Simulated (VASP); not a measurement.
# TaRu (R3m) in VASP: single point with PBEsol

Aim: the single point of TaRu with PBEsol.

Everything below comes from runs of VASP 6.6.1. Logs are shortened: lines on timing, memory, paths and dates and some standing lists are left out, and cuts for length are marked.

**1. The cell of the first run**

Symmetry: R3m, No. 160, trigonal system. The conventional cell has a = 4.440 Å, b = 4.440 Å, c = 5.438 Å, α = 90.00°, β = 90.00°, γ = 120.00°. Ta (site symmetry 3m) has 7 Ru at 2.22 to 2.92 Å within 3.0 Å. Ru (site symmetry 3m) has 7 Ta at 2.22 to 2.92 Å within 3.0 Å.

**2. Single point, PBEsol**

Input file INCAR:

```
PREC = Accurate
ENCUT = 600
EDIFF = 1E-6
ISMEAR = 0
SIGMA = 0.15
LREAL = False
LASPH = True
NELM = 120
ALGO = Normal
ISIF = 2
LWAVE = False
LCHARG = False
GGA = PS
NBANDS = 22
GGA_COMPAT = False
```

Input file KPOINTS:

```
Automatic mesh
0
Gamma
  20 20 20
```

Input file POSCAR:

```
TaRu
1.0
    3.1398067962      0.0000000000      0.0000000000
    0.0000000000      3.1398067962      0.0000000000
    0.0000000000      0.0000000000      3.1398067962
Ta Ru
1 1
Direct
    0.5000000000      0.5000000000      0.5000000000
    0.0919404133      0.0919404133      0.0919404133
```

Potentials or basis: VASP PAW PBE potentials, release 64 (Ta_sv_GW, Ru_sv).

Started as:

```console
cat potpaw_PBE.64/Ta_sv_GW/POTCAR potpaw_PBE.64/Ru_sv/POTCAR > POTCAR
mpirun -np 1 vasp_std > vasp.out
```

OUTCAR:

```text
PREC = Accurate
   ENCUT = 600
   EDIFF = 1E-6
   ISMEAR = 0
   LREAL = False
   LASPH = True
   NELM = 120
   ISIF = 2
   GGA = PS

 ion  position               nearest neighbor table
   1  0.500  0.500  0.500-   2 2.22   2 2.60   2 2.60   2 2.60   2 2.92   2 2.92   2 2.92
   2  0.092  0.092  0.092-   1 2.22   1 2.60   1 2.60   1 2.60   1 2.92   1 2.92   1 2.92

  LATTYP: Found a simple cubic cell.
 ALAT       =     3.1398067962

  Lattice vectors:

 A1 = (   3.1398067962,   0.0000000000,   0.0000000000)
 A2 = (   0.0000000000,   3.1398067962,   0.0000000000)
 A3 = (   0.0000000000,   0.0000000000,   3.1398067962)

Analysis of symmetry for initial positions (statically):
=====================================================================
 Subroutine PRICEL returns:
 Original cell was already a primitive cell.

 Routine SETGRP: Setting up the symmetry group for a
 simple cubic supercell.

 Subroutine GETGRP returns: Found  6 space group operations
 (whereof  6 operations were pure point group operations)
 out of a pool of 48 trial point group operations.

The static configuration has the point symmetry C_3v.

Analysis of symmetry for dynamics (positions and initial velocities):
=====================================================================
 Subroutine PRICEL returns:
 Original cell was already a primitive cell.

 Routine SETGRP: Setting up the symmetry group for a
 simple cubic supercell.

 Subroutine GETGRP returns: Found  6 space group operations
 (whereof  6 operations were pure point group operations)
 out of a pool of 48 trial point group operations.

The dynamic configuration has the point symmetry C_3v.

 Subroutine INISYM returns: Found  6 space group operations
 (whereof  6 operations are pure point group operations),
 and found     1 'primitive' translations

----------------------------------------------------------------------------------------

                                     Primitive cell

  volume of cell :      30.9534

  direct lattice vectors                    reciprocal lattice vectors
     3.139806796  0.000000000  0.000000000     0.318490934  0.000000000  0.000000000
     0.000000000  3.139806796  0.000000000     0.000000000  0.318490934  0.000000000
     0.000000000  0.000000000  3.139806796     0.000000000  0.000000000  0.318490934

  length of vectors
     3.139806796  3.139806796  3.139806796     0.318490934  0.318490934  0.318490934

  position of ions in fractional coordinates (direct lattice)
     0.500000000  0.500000000  0.500000000
     0.091940413  0.091940413  0.091940413

  ion indices of the primitive-cell ions
   primitive index   ion index
                 1           1
                 2           2

----------------------------------------------------------------------------------------

 KPOINTS: Automatic mesh

Automatic generation of k-mesh.
 Grid dimensions read from file:
 generate k-points for:   20   20   20

 Generating k-lattice:

  Cartesian coordinates                     Fractional coordinates (reciprocal lattice)
     0.015924547  0.000000000  0.000000000     0.050000000  0.000000000  0.000000000
     0.000000000  0.015924547  0.000000000     0.000000000  0.050000000  0.000000000
     0.000000000  0.000000000  0.015924547     0.000000000  0.000000000  0.050000000

  Length of vectors
     0.015924547  0.015924547  0.015924547

  Shift w.r.t. Gamma in fractional coordinates (k-lattice)
     0.000000000  0.000000000  0.000000000

 Subroutine IBZKPT returns following result:
 ===========================================

 Found    781 irreducible k-points:

 Following reciprocal coordinates:
            Coordinates               Weight
  0.000000  0.000000  0.000000      1.000000
  0.050000  0.000000  0.000000      6.000000
  0.100000  0.000000  0.000000      6.000000
  0.150000  0.000000  0.000000      6.000000
  0.200000  0.000000  0.000000      6.000000
  0.250000  0.000000  0.000000      6.000000
[... 16 lines left out ...]
 -0.050000  0.300000  0.000000     12.000000
  0.350000  0.050000  0.000000     12.000000
 [... further k-points ...]
   k-points           NKPTS =    781   k-points in BZ     NKDIM =    781   number of bands    NBANDS=     22
   number of dos      NEDOS =    301   number of ions     NIONS =      2
   total plane-waves  NPLWV =  21952
   dimension x,y,z NGX =    28 NGY =   28 NGZ =   28
   dimension x,y,z NGXF=    56 NGYF=   56 NGZF=   56
   ions per type =               1   1
   NGX,Y,Z   is equivalent  to a cutoff of  14.83, 14.83, 14.83 a.u.
   NGXF,Y,Z  is equivalent  to a cutoff of  29.65, 29.65, 29.65 a.u.
 SYSTEM =  unknown system
   PREC   = accura    normal or accurate (medium, high low for compatibility)
   ISTART =      0    job   : 0-new  1-cont  2-samecut
   ICHARG =      2    charge: 1-file 2-atom 10-const
   ISPIN  =      1    spin polarized calculation?
   LNONCOLLINEAR =      F non collinear calculations
   LSORBIT =      F    spin-orbit coupling
   LASPH  =      T    aspherical Exc in radial PAW
   ENCUT  =  600.0 eV  44.10 Ry    6.64 a.u.   6.27  6.27  6.27*2*pi/ulx,y,z
   NELM   =    120;   NELMIN=  2; NELMDL= -5     # of ELM steps
   EDIFF  = 0.1E-05   stopping-criterion for ELM
   LREAL  =      F    real-space projection
   EDIFFG = 0.1E-04   stopping-criterion for IOM
   NSW    =      0    number of steps for IOM
   IBRION =     -1    ionic relax: 0-MD 1-quasi-New 2-CG
   NFREE  =      0    steps in history (QN), initial steepest desc. (CG)
   ISIF   =      2    stress and relaxation
   ISYM   =      2    0-nonsym 1-usesym 2-fastsym
   POTIM  = 0.5000    time-step for ionic-motion
   TEBEG  =    0.0;   TEEND  =   0.0 temperature during run
   PSTRESS=    0.0 pullay stress
   NELECT =      29.0000    total number of electrons
   NUPDOWN=      -1.0000    fix difference up-down
   EMIN   =  10.00;   EMAX   =-10.00  energy-range for DOS
   EFERMI =   0.00;   METHOD = LEGACY
   ISMEAR =     0;   SIGMA  =   0.15  broadening in eV -4-tet -1-fermi 0-gaus
   EFERMI_NEDOS =   21; number of points for ismear=-14 and -15
   IALGO  =     38    algorithm
   IMIX   =      4    mixing-type and parameters
     AMIX     =   0.40;   BMIX     =  1.00
     AMIX_MAG =   1.60;   BMIX_MAG =  1.00
  volume/ion in A,a.u.               =      15.48       104.44
  Fermi-wavevector in a.u.,A,eV,Ry     =   1.601909  3.027170 34.914090  2.566113
  Thomas-Fermi vector in A             =   2.698813
   LORBIT       =      0    0 simple, 1 ext, 2 COOP (PROOUT), +10 PAW based schemes
   GGA     = PS    functional components
   LHFCALC =     F    Hartree Fock is set to
   AEXX    =    0.0000 exact exchange contribution
   IVDW    =     0    specifies the selected vdW correction
   LEPSILON=     F    determine dielectric tensor
   LRPA    =     F    only Hartree local field effects (RPA)
 non-spin polarized calculation
 Gauss-broadening in eV      SIGMA  =   0.15
  energy-cutoff  :      600.00
  volume of cell :       30.95
 maximum number of plane-waves:      1064
 NGX is ok and might be reduce to    28
   NGX = 13   NGY = 13   NGZ = 13

 number of electron      29.0000002 magnetization

 Free energy of the ion-electron system (eV)
  ---------------------------------------------------
  ext. energy  EPLUGINS =         0.00000000
  ---------------------------------------------------
  free energy    TOTEN  =       -24.81944254 eV

  energy without entropy =      -24.78917994  energy(sigma->0) =      -24.80431124

 E-fermi :  13.4402     XC(G=0): -13.7229

 val. band max:       13.4391117801   @ k =  -0.4000   0.4000   0.3000
 cond. band min:      13.4403751839   @ k =   0.3000   0.2500   0.0500
 fundamental gap:      0.0012634038
 Fermi energy:        13.4401734675

 k-point     1 :       0.0000    0.0000    0.0000
  band No.  band energies     occupation
      1     -59.5575      2.00000
      2     -54.7068      2.00000
      3     -29.8298      2.00000
      4     -29.5182      2.00000
      5     -29.5182      2.00000
      6     -21.0704      2.00000
[... 14 lines left out ...]
     21      23.3375      0.00000
     22      23.3375      0.00000

 k-point     2 :       0.0500    0.0000    0.0000
  band No.  band energies     occupation
      1     -59.5571      2.00000
      2     -54.7067      2.00000
      3     -29.8304      2.00000
      4     -29.5200      2.00000
      5     -29.5177      2.00000
      6     -21.0776      2.00000
[... 14 lines left out ...]
     21      23.3676      0.00000
     22      23.3800      0.00000

 k-point     3 :       0.1000    0.0000    0.0000
  band No.  band energies     occupation
      1     -59.5561      2.00000
      2     -54.7064      2.00000
      3     -29.8321      2.00000
      4     -29.5254      2.00000
      5     -29.5166      2.00000
      6     -21.1024      2.00000
[... 14 lines left out ...]
     21      23.4784      0.00000
     22      23.8923      0.00000

 k-point     4 :       0.1500    0.0000    0.0000
  band No.  band energies     occupation
      1     -59.5544      2.00000
      2     -54.7058      2.00000
      3     -29.8350      2.00000
      4     -29.5336      2.00000
      5     -29.5147      2.00000
      6     -21.1428      2.00000
[... 14 lines left out ...]
     21      23.7139      0.00000
     22      24.6504      0.00000

 k-point     5 :       0.2000    0.0000    0.0000
  band No.  band energies     occupation
      1     -59.5523      2.00000
      2     -54.7052      2.00000
      3     -29.8390      2.00000
      4     -29.5435      2.00000
      5     -29.5124      2.00000
      6     -21.1936      2.00000
[... 14 lines left out ...]
     21      24.1035      0.00000
     22      25.4789      0.00000

 k-point     6 :       0.2500    0.0000    0.0000
  band No.  band energies     occupation
      1     -59.5500      2.00000
      2     -54.7044      2.00000
      3     -29.8440      2.00000
      4     -29.5540      2.00000
      5     -29.5098      2.00000
      6     -21.2496      2.00000
[... 14 lines left out ...]
     21      24.6371      0.00000
     22      26.2402      0.00000

 k-point     7 :       0.3000    0.0000    0.0000
  band No.  band energies     occupation
      1     -59.5477      2.00000
      2     -54.7037      2.00000
      3     -29.8494      2.00000
      4     -29.5639      2.00000
      5     -29.5073      2.00000
      6     -21.3050      2.00000
[... 324 lines left out ...]
      6     -21.2491      2.00000
[... 14 lines left out ...]
     21      24.7690      0.00000
     22      26.1999      0.00000

 k-point    21 :      -0.0500    0.2500    0.0000
  band No.  band energies     occupation
      1     -59.5497      2.00000
      2     -54.7041      2.00000
      3     -29.8476      2.00000
      4     -29.5526      2.00000
      5     -29.5112      2.00000
      6     -21.2480      2.00000
[... 14 lines left out ...]
     21      24.4269      0.00000
     22      26.0763      0.00000

 k-point    22 :       0.3000    0.0500    0.0000
  band No.  band energies     occupation
      1     -59.5473      2.00000
      2     -54.7035      2.00000
      3     -29.8478      2.00000
      4     -29.5669      2.00000
      5     -29.5086      2.00000
      6     -21.3041      2.00000
[... 14 lines left out ...]
     21      25.4106      0.00000
     22      26.7416      0.00000

 k-point    23 :      -0.0500    0.3000    0.0000
  band No.  band energies     occupation
      1     -59.5474      2.00000
      2     -54.7034      2.00000
      3     -29.8531      2.00000
      4     -29.5627      2.00000
      5     -29.5087      2.00000
      6     -21.3029      2.00000
[... 14 lines left out ...]
     21      25.0348      0.00000
     22      26.4652      0.00000

 k-point    24 :       0.3500    0.0500    0.0000
  band No.  band energies     occupation
      1     -59.5452      2.00000
      2     -54.7028      2.00000
      3     -29.8537      2.00000
      4     -29.5751      2.00000
      5     -29.5064      2.00000
      6     -21.3532      2.00000
[... 14 lines left out ...]
     21      26.0520      0.00000
     22      26.7846      0.00000

 [... further k-points ...]
[... 5 lines left out ...]
  --------------------------------------------------------------------------------------
  -------------------------------------------------------------------------------------
  Total        4.6064220      4.6064220      4.6064220      2.3124282      2.3124282      2.3124282
  in kB      238.4325434    238.4325434    238.4325434    119.6933622    119.6933622    119.6933622
  external PRESSURE =     238.4325434 kB  Pullay stress =       0.0000000 kB

 VOLUME and BASIS-vectors are now :
 -----------------------------------------------------------------------------
  energy-cutoff  :      600.00
  volume of cell :       30.95
      direct lattice vectors                 reciprocal lattice vectors
     3.139806796  0.000000000  0.000000000     0.318490934  0.000000000  0.000000000
     0.000000000  3.139806796  0.000000000     0.000000000  0.318490934  0.000000000
     0.000000000  0.000000000  3.139806796     0.000000000  0.000000000  0.318490934

 POSITION                                       TOTAL-FORCE (eV/Angst)
 -----------------------------------------------------------------------------------
      1.56990      1.56990      1.56990         3.065037      3.065037      3.065037
      0.28868      0.28868      0.28868        -3.065037     -3.065037     -3.065037
 -----------------------------------------------------------------------------------
    total drift:                               -0.000034     -0.000034     -0.000031

  FREE ENERGIE OF THE ION-ELECTRON SYSTEM (eV)
  ---------------------------------------------------
  free  energy   TOTEN  =       -24.8194425436 eV

  energy  without entropy=      -24.7891799421  energy(sigma->0) =      -24.80431124
```

It took 11 min on 1 thread of Intel Xeon Platinum 8259CL at 2.50GHz (Skylake/Cascade Lake), shared host; peak memory 0.75 GiB.

What came out:

```yaml
Free_energy: -24.8194 eV
Pressure: 23.8 GPa
Largest_force: 5.309 eV/Å
Band_gap_on_the_k_mesh: zero (an odd number of electrons rules out a gap without spin polarisation)
```

Forces in eV/Å, atoms in the order of the input:
```
Ta   3.065  3.065  3.065
Ru  -3.065 -3.065 -3.065
```

Stress tensor (GPa, compression positive):
```
23.84 11.97 11.97
11.97 23.84 11.97
11.97 11.97 23.84
```

Levels at points of the mesh, in eV from the Fermi level:
| k point | band 12 | band 13 | band 14 | band 15 | band 16 | band 17 |
| --- | --- | --- | --- | --- | --- | --- |
| (0.00, 0.00, 0.00) | -3.10 | -1.99 | -1.99 | 0.65 | 0.65 | 3.38 |
| (0.50, 0.00, 0.00) | -3.69 | -2.84 | -2.24 | 0.02 | 0.42 | 1.49 |
| (0.50, 0.50, 0.00) | -3.79 | -0.56 | -0.50 | 0.63 | 0.91 | 3.44 |
| (0.50, 0.50, 0.50) | -2.62 | -2.62 | -1.94 | -0.33 | -0.33 | 4.62 |

Caveat: the cell differs from its parent crystal (all Ru atoms moved -0.500 Å, as atom 2 towards its neighbour atom 1 (Ta) at 2.719 Å); the cell stands under pressure; the PAW data sets were made with another functional, which shifts forces and pressure a little; spin-orbit coupling is left out, which moves the levels of the heavy elements.
